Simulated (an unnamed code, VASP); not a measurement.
# BPO4 in two plane-wave programs, part 2 of 2

One calculation is typed for both programs; each brings its own data sets and cutoff. How far apart do they land? The cell is taken from a series of VASP runs on this material, whose earlier steps may have relaxed, scaled or displaced it; both programs get it as it stands.

VASP 6.6.1 and the unnamed code.

So far: Starting point; the unnamed code: relaxation of cell and atoms, LDA.

## Step 3: VASP: relaxation of cell and atoms, LDA

Level of this step: LDA; plane waves and PAW (P, O, B) (VASP).

The same cell, functional (in two slightly different forms), mesh and smearing now go to VASP, with its own data sets and cutoff.

Lines of VASP's logs that name or quote its potential files are left out.

The input, INCAR:

```
SYSTEM = BPO4
PREC = Accurate
ENCUT = 520
EDIFF = 1E-07
NELM = 100
ISMEAR = 0
SIGMA = 0.03
LREAL = .FALSE.
ALGO = Normal
GGA = CA
NBANDS = 22
LORBIT = 11
LWAVE = .FALSE.
LCHARG = .FALSE.
KPAR = 4
IBRION = 2
NSW = 50
ISIF = 3
EDIFFG = -0.002
```

The input, POSCAR:

```
BPO4
1.0
   -2.1660000000      2.1660000000      3.3200000000
    2.1660000000     -2.1660000000      3.3200000000
    2.1660000000      2.1660000000     -3.3200000000
P O B
1 4 1
Direct
    0.0000000000      0.0000000000      0.0000000000
    0.0070000000      0.6090000000      0.8780000000
    0.8710000000      0.9930000000      0.6020000000
    0.7310000000      0.1290000000      0.1220000000
    0.3910000000      0.2690000000      0.3980000000
    0.7500000000      0.2500000000      0.5000000000
```

The input, KPOINTS:

```
Automatic mesh
0
Gamma
8 8 8
0 0 0
```

The projector-augmented-wave data sets are P, O and B (LDA family, release 64).

Command:

```console
> mpirun -np 4 vasp_std
```

Numbers of over 12 decimals in the logs are rounded to 6 here.

The program printed:

```text
[banner, memory and clock lines left out]
running    4 mpi-ranks, on    1 nodes
 distrk:  each k-point on    1 cores,    4 groups
 distr:  one band on    1 cores,    1 groups

 POSCAR found type information on POSCAR P O B
 POSCAR found :  3 types and       6 ions
 LDA part: xc-table for (Slater(with rela. corr.)+CA(PZ))
 , standard interpolation
 POSCAR, INCAR and KPOINTS ok, starting setup
 FFT: planning ... GRIDC
 FFT: planning ... GRID_SOFT
 FFT: planning ... GRID
 WAVECAR not read
 entering main loop
       N       E                     dE             d eps       ncg     rms          rms(c)
DAV:   1     0.174974508779E+03    0.17497E+03   -0.17580E+04  3440   0.136E+03
DAV:   2    -0.464975041299E+02   -0.22147E+03   -0.21321E+03  4644   0.316E+02
DAV:   3    -0.557458243419E+02   -0.92483E+01   -0.92158E+01  4368   0.674E+01
DAV:   4    -0.558329159941E+02   -0.87092E-01   -0.87052E-01  4200   0.736E+00
DAV:   5    -0.558341493851E+02   -0.12334E-02   -0.12333E-02  4344   0.863E-01    0.235E+01
DAV:   6    -0.508329983165E+02    0.50012E+01   -0.16419E+01  4188   0.282E+01    0.110E+01
DAV:   7    -0.507578032969E+02    0.75195E-01   -0.64798E-01  4362   0.549E+00    0.382E+00
DAV:   8    -0.507148173347E+02    0.42986E-01   -0.38899E-02  4296   0.161E+00    0.963E-01
DAV:   9    -0.507107785818E+02    0.40388E-02   -0.57656E-03  4350   0.581E-01    0.174E-01
DAV:  10    -0.507108443598E+02   -0.65778E-04   -0.28244E-04  4182   0.113E-01    0.106E-01
DAV:  11    -0.507108570424E+02   -0.12683E-04   -0.18797E-05  4356   0.349E-02    0.357E-02
DAV:  12    -0.507108593162E+02   -0.22738E-05   -0.43968E-06  4122   0.159E-02    0.235E-03
DAV:  13    -0.507108594366E+02   -0.12039E-06   -0.41044E-07  3766   0.482E-03    0.134E-03
DAV:  14    -0.507108594317E+02    0.49558E-08   -0.45192E-08  2874   0.161E-03
   1 F= -.50710859E+02 E0= -.50710859E+02  d E =-.507109E+02
[... from here on, the cycles between the ionic steps are left out ...]
   2 F= -.50358034E+02 E0= -.50358034E+02  d E =0.352825E+00
   3 F= -.50771211E+02 E0= -.50771211E+02  d E =-.603512E-01
  12 F= -.50777742E+02 E0= -.50777742E+02  d E =-.575832E-04
  13 F= -.50777803E+02 E0= -.50777803E+02  d E =-.118435E-03
  14 F= -.50777832E+02 E0= -.50777832E+02  d E =-.147756E-03
  15 F= -.50777836E+02 E0= -.50777836E+02  d E =-.152002E-03
  16 F= -.50777851E+02 E0= -.50777851E+02  d E =-.150533E-04
  17 F= -.50777863E+02 E0= -.50777863E+02  d E =-.266735E-04
  18 F= -.50777875E+02 E0= -.50777875E+02  d E =-.120615E-04
  19 F= -.50777894E+02 E0= -.50777894E+02  d E =-.309572E-04
  20 F= -.50777894E+02 E0= -.50777894E+02  d E =-.316043E-04
  21 F= -.50777898E+02 E0= -.50777898E+02  d E =-.373343E-05
  22 F= -.50777900E+02 E0= -.50777900E+02  d E =-.594192E-05
  23 F= -.50777902E+02 E0= -.50777902E+02  d E =-.201630E-05
 trial-energy change:   -0.000002  1 .order   -0.000002   -0.000003   -0.000001
 step:   0.6040(harm=  0.6040)  dis= 0.00018  next Energy=   -50.777903 (dE=-0.214E-05)
 bond charge predicted
       N       E                     dE             d eps       ncg     rms          rms(c)
DAV:   1    -0.507779027296E+02   -0.27420E-06   -0.10398E-04  3450   0.794E-02    0.297E-03
DAV:   2    -0.507779028027E+02   -0.73076E-07   -0.20354E-06  4356   0.107E-02    0.178E-03
DAV:   3    -0.507779027474E+02    0.55221E-07   -0.48673E-08  2880   0.220E-03
  24 F= -.50777903E+02 E0= -.50777903E+02  d E =-.233799E-05
 curvature:  -0.64 expect dE=-0.506E-06 dE for cont linesearch -0.416E-07
 trial: gam=-0.04395 g(F)=  0.634E-06 g(S)=  0.161E-06 ort = 0.987E-06 (trialstep = 0.453E+00)
 search vector abs. value=  0.737E-06
 reached required accuracy - stopping structural energy minimisation
```

Hardware: 4 MPI ranks of Intel Xeon Platinum 8488C (Sapphire Rapids), shared host.

OUTCAR, selected parts (step 3):

```text
ion  position               nearest neighbor table
   1  0.000  0.000  0.000-   2 1.54   4 1.54   5 1.54   3 1.54
   2  0.007  0.609  0.878-   6 1.44   1 1.54
   3  0.871  0.993  0.602-   6 1.44   1 1.54
   4  0.731  0.129  0.122-   6 1.44   1 1.54
   5  0.391  0.269  0.398-   6 1.44   1 1.54
   6  0.750  0.250  0.500-   3 1.44   2 1.44   4 1.44   5 1.44

  LATTYP: Found a body centered tetragonal cell.
 ALAT       =     4.3320000000
 C/A-ratio  =     1.5327793167

 Subroutine GETGRP returns: Found  4 space group operations
 (whereof  4 operations were pure point group operations)

The static configuration has the point symmetry S_4 .

 Found     78 irreducible k-points:

   k-points           NKPTS =     78   k-points in BZ     NKDIM =     78   number of bands    NBANDS=     22

   dimension x,y,z NGX =    36 NGY =   36 NGZ =   36
   dimension x,y,z NGXF=    72 NGYF=   72 NGZF=   72

   ENCUT  =  520.0 eV  38.22 Ry    6.18 a.u.   8.40  8.40  8.40*2*pi/ulx,y,z

   NELECT =      32.0000    total number of electrons

 k-points in reciprocal lattice and weights: Automatic mesh
   0.00000000  0.00000000  0.00000000       0.002
   0.12500000  0.00000000 -0.00000000       0.016
   0.25000000  0.00000000 -0.00000000       0.016
   0.37500000  0.00000000 -0.00000000       0.016
   0.50000000  0.00000000 -0.00000000       0.008
   0.12500000  0.12500000 -0.00000000       0.016
   0.25000000  0.12500000 -0.00000000       0.016
  -0.12500000 -0.25000000  0.00000000       0.016
   0.37500000  0.12500000 -0.00000000       0.016
[...]
-0.37500000 -0.37500000  0.37500000       0.004
   0.50000000  0.50000000  0.50000000       0.002

 average (electrostatic) potential at core
       1 -88.8360       2 -73.9367       3 -73.9367       4 -73.9367       5 -73.9367
       6 -36.0203

 E-fermi :   0.8549

 k-point     1 :       0.0000    0.0000    0.0000
  band No.  band energies     occupation
    ...
     12      -0.5693      2.00000
     13      -0.5693      2.00000
     14      -0.4351      2.00000
     15       0.4451      2.00000
     16       0.4451      2.00000
     17       8.1180      0.00000
     18       9.0421      0.00000
     19      11.4430      0.00000
     20      11.4430      0.00000
     21      12.7794      0.00000
    ...

 k-point     2 :       0.1250    0.0000   -0.0000
  band No.  band energies     occupation
    ...
     12      -0.7803      2.00000
     13      -0.5626      2.00000
     14      -0.4896      2.00000
     15       0.4128      2.00000
     16       0.4878      2.00000
     17       8.4033      0.00000
     18       9.2329      0.00000
     19      11.2313      0.00000
     20      11.3995      0.00000
     21      12.7070      0.00000
    ...

 k-point     3 :       0.2500    0.0000   -0.0000
  band No.  band energies     occupation
    ...
     12      -0.9582      2.00000
     13      -0.5830      2.00000
     14      -0.3726      2.00000
     15       0.3301      2.00000
     16       0.5863      2.00000
     17       9.0390      0.00000
     18       9.7381      0.00000
     19      10.8307      0.00000
     20      11.3370      0.00000
     21      12.5986      0.00000
    ...

  Total       -0.0028142     -0.0028142      0.0020493      0.0000000      0.0000000      0.0000000
  in kB       -0.0730112     -0.0730112      0.0531672      0.0000001      0.0000000      0.0000000
  external PRESSURE =      -0.0309517 kB  Pullay stress =       0.0000000 kB

  energy-cutoff  :      520.00
  volume of cell :       61.75
      direct lattice vectors                 reciprocal lattice vectors
    -2.158391506  2.158391505  3.313971046    -0.000000000  0.231653988  0.150876394
     2.158391506 -2.158391505  3.313971046     0.231653988  0.000000000  0.150876394
     2.158391505  2.158391506 -3.313971046     0.231653988  0.231653988  0.000000000

 POSITION                                       TOTAL-FORCE (eV/Angst)
 -----------------------------------------------------------------------------------
      0.00000      0.00000      0.00000         0.000000      0.000000     -0.000000
      3.19760      0.60527     -0.84120         0.001283     -0.001017     -0.000778
      1.55312      1.03921      4.15517         0.001017      0.001283      0.000778
     -1.03921      1.55312      2.47277        -0.001283      0.001017     -0.000778
      0.60527      1.11918      0.84120        -0.001017     -0.001283      0.000778
     -0.00000      2.15839      1.65699         0.000000      0.000000     -0.000000
 -----------------------------------------------------------------------------------
    total drift:                               -0.000001      0.000000     -0.000000

  FREE ENERGIE OF THE ION-ELECTRON SYSTEM (eV)
  ---------------------------------------------------
  free  energy   TOTEN  =       -50.7779027474 eV

  energy  without entropy=      -50.7779027474  energy(sigma->0) =      -50.77790275

 reached required accuracy - stopping structural energy minimisation

 total charge
# of ion       s       p       d       tot
------------------------------------------
    1        0.910   1.550   0.000   2.460
    2        1.548   3.695   0.000   5.243
    3        1.548   3.695   0.000   5.243
    4        1.548   3.695   0.000   5.243
    5        1.548   3.695   0.000   5.243
    6        0.657   1.367   0.000   2.024
--------------------------------------------------
tot          7.758  17.697   0.000  25.454

[... 3 further parts left out ...]
```

CONTCAR:

```
BPO4
   1.00000000000000
    -2.1583915057807017    2.1583915054037850    3.3139710464903946
     2.1583915057807017   -2.1583915054037850    3.3139710464903946
     2.1583915054037850    2.1583915057807017   -3.3139710464903946
  P               O               B
     1     4     1
Direct
     0.0000000000000000    0.0000000000000000    0.0000000000000000
     0.0132961120737041    0.6138199465236979    0.8809516569190082
     0.8676555448453044    0.9867038879262962    0.6005238344499860
     0.7328682896046887    0.1323444551546957    0.1190483430809916
     0.3861800534763027    0.2671317103953110    0.3994761655500139
     0.7500000000000000    0.2500000000000000    0.5000000000000000
```

The run keeps the 4 symmetry operations of its start, so it cannot find a distortion of lower symmetry.

## Step 4: Comparison

Known differences besides the potentials themselves: the two LDA forms differ slightly; both relaxations stop at a tolerance, which leaves soft axes loose, and VASP keeps its plane-wave basis; the cutoff is 420 eV in the unnamed code and 520 eV in VASP; VASP's log shows a relativistic correction to its local exchange, the unnamed code's none; the unnamed code adds a Pulay correction to the stress that steers its cell, VASP none. Total energies have different zeros and are not compared.

The two programs side by side:

```
                                         quantity  unnamed  VASP  difference
                                      volume (Å³)   61.58  61.75     -0.29 %
edge a after relaxation, in the typed setting (Å)   4.501  4.505     -0.10 %
```

The walks stopped with -0.01 GPa left in the unnamed code and 0.00 GPa in VASP; each walk ends within a tolerance, so the volume difference is uncertain by about these residues over the bulk modulus, most in soft cells.

## Step 5: Outcome

| Quantity | Value |
| --- | --- |
| difference in volume (relaxation of cell and atoms, LDA) | -0.29 % |

The difference in volume is -0.29 % (relaxation of cell and atoms, LDA), within the 1.2 % picked in this series as the mark of a large difference, as far as the stopping tolerances let one tell. Such differences can come from data sets, numerical settings and the points named under the comparisons, not from the functional's error against experiment.

[Lines on the potential files, build, host, timing and source positions are cut from VASP's logs without a mark.]

[Logs are printed without paths, hosts, clocks, repeated set-up lines and the standing remarks that a program may print on its own settings, such as how far it seeks lower states.]

[Hosts, paths, dates, database ids (printed as entryN), source tags and the programs' standing remarks are cut or masked in the printed files.]
